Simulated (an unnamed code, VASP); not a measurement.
# Cross-check of InCl3 between VASP and the unnamed code

Aim: how closely do two programs agree when they are given the same cell, functional and k mesh? The two relaxations start from unlike cells of this crystal (the structure described is the unnamed code's start), so only their ends are compared.

Program: the unnamed code. Level of theory: plane waves, with VASP 6.6.1 beside it; PBEsol with D3(BJ). Results are calculated unless marked as measured.

**1. Set-up**

Symmetry: P6_3/mmc, No. 194, hexagonal system. Conventional cell: a = 9.589 Å, b = 9.589 Å, c = 3.411 Å, α = 90.00°, β = 90.00°, γ = 120.00°. Nearest to In lie 6 Cl at 2.56 Å. Cl has 2 In at 2.56 Å nearest. Farther neighbours and most contacts between anions are not listed.

Structure file:

```
In Cl
1.0
     9.58868    0.00000    0.00000
    -4.79434    8.30404    0.00000
     0.00000    0.00000    3.41145
In Cl
2 6
Direct
  0.66667 0.33333 0.25000
  0.33333 0.66667 0.75000
  0.78184 0.21816 0.75000
  0.43633 0.21816 0.75000
  0.78184 0.56367 0.75000
  0.21816 0.78184 0.25000
  0.56367 0.78184 0.25000
  0.21816 0.43633 0.25000
```

**2. VASP: relaxation of cell and atoms, PBEsol with D3(BJ)**

The relaxed volume is the usual yardstick between codes: in a stiff, nearly cubic crystal its relative difference is about their pressure difference at one cell divided by the bulk modulus.

Lines of VASP's logs that name or quote its potential files are left out.

INCAR

```
SYSTEM = InCl3
PREC = Accurate
ENCUT = 500
EDIFF = 1E-07
NELM = 120
ISMEAR = 0
SIGMA = 0.02
LREAL = .FALSE.
ALGO = Normal
GGA = PS
IVDW = 12
NBANDS = 42
LORBIT = 11
LWAVE = .FALSE.
LCHARG = .FALSE.
ISIF = 3
IBRION = 2
NSW = 80
EDIFFG = -0.005
LASPH = .TRUE.
GGA_COMPAT = .FALSE.
NELMIN = 4
EFERMI = MIDGAP
KPAR = 2
```

POSCAR

```
InCl3
1.0
    8.7447747404      0.0000000000      0.0000000000
   -4.3723873702      7.5731971254      0.0000000000
    0.0000000000      0.0000000000      3.3873680220
In Cl
2 6
Direct
    0.6666666867      0.3333333735      0.2500000733
    0.3333333133      0.6666666265      0.7499999267
    0.7920742527      0.2079257380      0.7499999267
    0.4158514854      0.2079257380      0.7499999267
    0.7920742620      0.5841485239      0.7499999267
    0.2079257473      0.7920742620      0.2500000733
    0.5841485146      0.7920742620      0.2500000733
    0.2079257380      0.4158514761      0.2500000733
```

KPOINTS

```
Automatic mesh
0
Gamma
3 3 6
0 0 0
```

Potentials, in the order of the species: In_d and Cl (PBE family, release 64).

On the command line:

```bash
> mpirun -np 2 vasp_std
```

Numbers of over 12 decimals in the logs are rounded to 6 here.

The log of the run:

```text
[banner, memory and clock lines left out]
running    2 mpi-ranks, on    1 nodes
 distrk:  each k-point on    1 cores,    2 groups
 distr:  one band on    1 cores,    1 groups

 POSCAR found type information on POSCAR InCl
 POSCAR found :  2 types and       8 ions
|                                                                             |
|               ----> ADVICE to this user running VASP <----                  |
|                                                                             |
|     You enforced a specific xc type in the INCAR file but a different       |
|     [... a line on the potential file left out ...]
|     I HOPE YOU KNOW WHAT YOU ARE DOING!                                     |
|                                                                             |

 LDA part: xc-table for (Slater+PW92), standard interpolation
 POSCAR, INCAR and KPOINTS ok, starting setup
 FFT: planning ... GRIDC
 FFT: planning ... GRID_SOFT
 FFT: planning ... GRID
 WAVECAR not read
 entering main loop
       N       E                     dE             d eps       ncg     rms          rms(c)
DAV:   1     0.727900804970E+03    0.72790E+03   -0.29573E+04  1016   0.159E+03
DAV:   2     0.933979208927E+02   -0.63450E+03   -0.60795E+03  1152   0.398E+02
DAV:   3    -0.200506969321E+02   -0.11345E+03   -0.11001E+03  1240   0.180E+02
DAV:   4    -0.267356060846E+02   -0.66849E+01   -0.66332E+01  1216   0.488E+01
DAV:   5    -0.270871132028E+02   -0.35151E+00   -0.35094E+00  1504   0.113E+01    0.129E+01
DAV:   6    -0.258591335895E+02    0.12280E+01   -0.18900E+00  1384   0.212E+01    0.868E+00
DAV:   7    -0.257475089710E+02    0.11162E+00   -0.96151E-01  1528   0.118E+01    0.235E+00
DAV:   8    -0.257501697887E+02   -0.26608E-02   -0.28474E-01  1548   0.648E+00    0.120E+00
DAV:   9    -0.257515064270E+02   -0.13366E-02   -0.19430E-02  1444   0.918E-01    0.361E-01
DAV:  10    -0.257518345237E+02   -0.32810E-03   -0.16235E-03  1558   0.522E-01    0.152E-01
DAV:  11    -0.257519814931E+02   -0.14697E-03   -0.79661E-04  1434   0.269E-01    0.346E-02
DAV:  12    -0.257519953899E+02   -0.13897E-04   -0.35250E-05  1470   0.522E-02    0.197E-02
DAV:  13    -0.257520022294E+02   -0.68395E-05   -0.11741E-05  1070   0.226E-02    0.120E-02
DAV:  14    -0.257520024427E+02   -0.21330E-06   -0.46816E-07  1248   0.820E-03    0.287E-03
DAV:  15    -0.257520027205E+02   -0.27777E-06   -0.47288E-07   876   0.529E-03    0.141E-03
DAV:  16    -0.257520027501E+02   -0.29655E-07   -0.40077E-08   788   0.170E-03
   1 F= -.27090627E+02 E0= -.27090627E+02  d E =-.270906E+02
[... from here on, the cycles between the ionic steps are left out ...]
   2 F= -.27090658E+02 E0= -.27090658E+02  d E =-.308691E-04
   3 F= -.27090658E+02 E0= -.27090658E+02  d E =-.308434E-04
   4 F= -.27090684E+02 E0= -.27090684E+02  d E =-.261354E-04
   5 F= -.27090734E+02 E0= -.27090734E+02  d E =-.758226E-04
   6 F= -.27090705E+02 E0= -.27090705E+02  d E =-.467937E-04
   7 F= -.27090744E+02 E0= -.27090744E+02  d E =-.852774E-04
   8 F= -.27090781E+02 E0= -.27090781E+02  d E =-.371504E-04
 trial-energy change:   -0.000037  1 .order   -0.000038   -0.000047   -0.000029
 step:   1.8196(harm=  1.8196)  dis= 0.00130  next Energy=   -27.090805 (dE=-0.612E-04)
 bond charge predicted
       N       E                     dE             d eps       ncg     rms          rms(c)
DAV:   1    -0.257466804183E+02    0.38600E-03   -0.25882E-02  1068   0.110E+00    0.129E-01
DAV:   2    -0.257465165163E+02    0.16390E-03   -0.17386E-03  1360   0.361E-01    0.570E-02
DAV:   3    -0.257464170089E+02    0.99507E-04   -0.11891E-04  1404   0.162E-01    0.328E-02
DAV:   4    -0.257463993509E+02    0.17658E-04   -0.70726E-05  1542   0.721E-02    0.153E-02
DAV:   5    -0.257464012776E+02   -0.19267E-05   -0.12505E-05  1322   0.267E-02    0.758E-03
DAV:   6    -0.257464007990E+02    0.47861E-06   -0.17275E-06  1510   0.186E-02    0.421E-03
DAV:   7    -0.257464009626E+02   -0.16359E-06   -0.44054E-07   964   0.592E-03    0.774E-04
DAV:   8    -0.257464009675E+02   -0.49877E-08   -0.41764E-08   636   0.144E-03
   9 F= -.27090802E+02 E0= -.27090802E+02  d E =-.582093E-04
 curvature:  -2.33 expect dE=-0.768E-04 dE for cont linesearch -0.137E-07
 trial: gam= 0.51262 g(F)=  0.640E-05 g(S)=  0.266E-04 ort =-0.101E-05 (trialstep = 0.918E+00)
 search vector abs. value=  0.771E-04
 reached required accuracy - stopping structural energy minimisation
```

From OUTCAR (step 2):

```text
ion  position               nearest neighbor table
   1  0.667  0.333  0.250-   5 2.54   4 2.54   3 2.54   5 2.54   4 2.54   3 2.54
   2  0.333  0.667  0.750-   8 2.54   7 2.54   6 2.54   8 2.54   7 2.54   6 2.54
   3  0.792  0.208  0.750-   1 2.54   1 2.54
   4  0.416  0.208  0.750-   1 2.54   1 2.54
   5  0.792  0.584  0.750-   1 2.54   1 2.54
   6  0.208  0.792  0.250-   2 2.54   2 2.54
   7  0.584  0.792  0.250-   2 2.54   2 2.54
   8  0.208  0.416  0.250-   2 2.54   2 2.54

  LATTYP: Found a hexagonal cell.
 ALAT       =     8.7447747404
 C/A-ratio  =     0.3873590942

 Subroutine GETGRP returns: Found 24 space group operations
 (whereof 12 operations were pure point group operations)

The static configuration has the point symmetry D_3d.
 The point group associated with its full space group is D_6h.

 Found     12 irreducible k-points:

   k-points           NKPTS =     12   k-points in BZ     NKDIM =     12   number of bands    NBANDS=     42

   dimension x,y,z NGX =    64 NGY =   64 NGZ =   28
   dimension x,y,z NGXF=   128 NGYF=  128 NGZF=   56

   ENCUT  =  500.0 eV  36.75 Ry    6.06 a.u.  15.94 15.94  6.18*2*pi/ulx,y,z

   NELECT =      68.0000    total number of electrons

 k-points in reciprocal lattice and weights: Automatic mesh
   0.00000000  0.00000000  0.00000000       0.019
   0.33333333  0.00000000  0.00000000       0.111
   0.33333333  0.33333333  0.00000000       0.037
   0.00000000  0.00000000  0.16666667       0.037
   0.33333333  0.00000000  0.16666667       0.222
   0.33333333  0.33333333  0.16666667       0.074
   0.00000000  0.00000000  0.33333333       0.037
   0.33333333  0.00000000  0.33333333       0.222
   0.33333333  0.33333333  0.33333333       0.074
   0.00000000  0.00000000  0.50000000       0.019
   0.33333333  0.00000000  0.50000000       0.111
   0.33333333  0.33333333  0.50000000       0.037

 Edisp (eV)   -1.34371

 average (electrostatic) potential at core
       1 -99.1755       2 -99.1755       3 -93.4732       4 -93.4732       5 -93.4732
       6 -93.4732       7 -93.4732       8 -93.4732

 E-fermi :   2.0086

 k-point     1 :       0.0000    0.0000    0.0000
  band No.  band energies     occupation
    ...
     30       0.1195      2.00000
     31       0.1195      2.00000
     32       0.2134      2.00000
     33       0.2134      2.00000
     34       0.6291      2.00000
     35       3.4418      0.00000
     36       4.2978      0.00000
     37       7.0524      0.00000
     38       7.0524      0.00000
     39       7.3595      0.00000
    ...

 k-point     2 :       0.3333    0.0000    0.0000
  band No.  band energies     occupation
    ...
     30       0.0515      2.00000
     31       0.1744      2.00000
     32       0.2206      2.00000
     33       0.2680      2.00000
     34       0.3487      2.00000
     35       3.7353      0.00000
     36       4.1903      0.00000
     37       6.6958      0.00000
     38       7.0327      0.00000
     39       7.3864      0.00000
    ...

 k-point     3 :       0.3333    0.3333    0.0000
  band No.  band energies     occupation
    ...
     30      -0.0310      2.00000
     31       0.1436      2.00000
     32       0.1436      2.00000
     33       0.2832      2.00000
     34       0.3072      2.00000
     35       4.0074      0.00000
     36       4.0074      0.00000
     37       6.6076      0.00000
     38       7.0977      0.00000
     39       7.0977      0.00000
    ...

 Edisp (eV)   -1.34440

  Total      -0.03826    -0.03826    -0.03852     0.00000     0.00000     0.00000
  in kB      -0.27444    -0.27444    -0.27633     0.00000     0.00000     0.00000
  external pressure =       -0.28 kB  Pullay stress =        0.00 kB

  energy-cutoff  :      500.00
  volume of cell :      223.34
      direct lattice vectors                 reciprocal lattice vectors
     8.725861442  0.000000000 -0.000000000     0.114601866  0.066165418 -0.000000000
    -4.362930721  7.556817728 -0.000000000     0.000000000  0.132330835  0.000000000
     0.000000000 -0.000000000  3.387063353     0.000000000  0.000000000  0.295241008

 POSITION                                       TOTAL-FORCE (eV/Angst)
 -----------------------------------------------------------------------------------
      4.36293      2.51894      0.84677         0.000000     -0.000000     -0.000000
      0.00000      5.03788      2.54030        -0.000000      0.000000     -0.000000
      6.00834      1.56896      2.54030        -0.004073      0.002351      0.000000
      2.71752      1.56896      2.54030         0.004073      0.002351      0.000000
      4.36293      4.41890      2.54030        -0.000000     -0.004703     -0.000000
     -1.64541      5.98786      0.84677         0.004073     -0.002351     -0.000000
      1.64541      5.98786      0.84677        -0.004073     -0.002351      0.000000
     -0.00000      3.13792      0.84677         0.000000      0.004703      0.000000
 -----------------------------------------------------------------------------------
    total drift:                               -0.000000     -0.000243      0.000000

  FREE ENERGIE OF THE ION-ELECTRON SYSTEM (eV)
  ---------------------------------------------------
  free  energy   TOTEN  =       -27.0908017970 eV

  energy  without entropy=      -27.0908017970  energy(sigma->0) =      -27.09080180

 reached required accuracy - stopping structural energy minimisation

 total charge
# of ion       s       p       d       tot
------------------------------------------
    1        0.675   0.587   9.981  11.243
    2        0.675   0.587   9.981  11.243
    3        1.600   3.478   0.000   5.078
    4        1.600   3.478   0.000   5.078
    5        1.600   3.478   0.000   5.078
    6        1.600   3.478   0.000   5.078
    7        1.600   3.478   0.000   5.078
    8        1.600   3.478   0.000   5.078
--------------------------------------------------
tot         10.950  22.044  19.962  52.956

[... 3 further parts left out ...]
```

(Continued in part 2 of 2.)

[Lines on the potential files, build, host, timing and source positions are cut from VASP's logs without a mark.]

[Logs are printed without paths, hosts, clocks, repeated set-up lines and the standing remarks that a program may print on its own settings, such as how far it seeks lower states.]

[Hosts, paths, dates, database ids (printed as entryN), source tags and the programs' standing remarks are cut or masked in the printed files.]

[VASP runs that did not converge can be left out without a line of their own.]
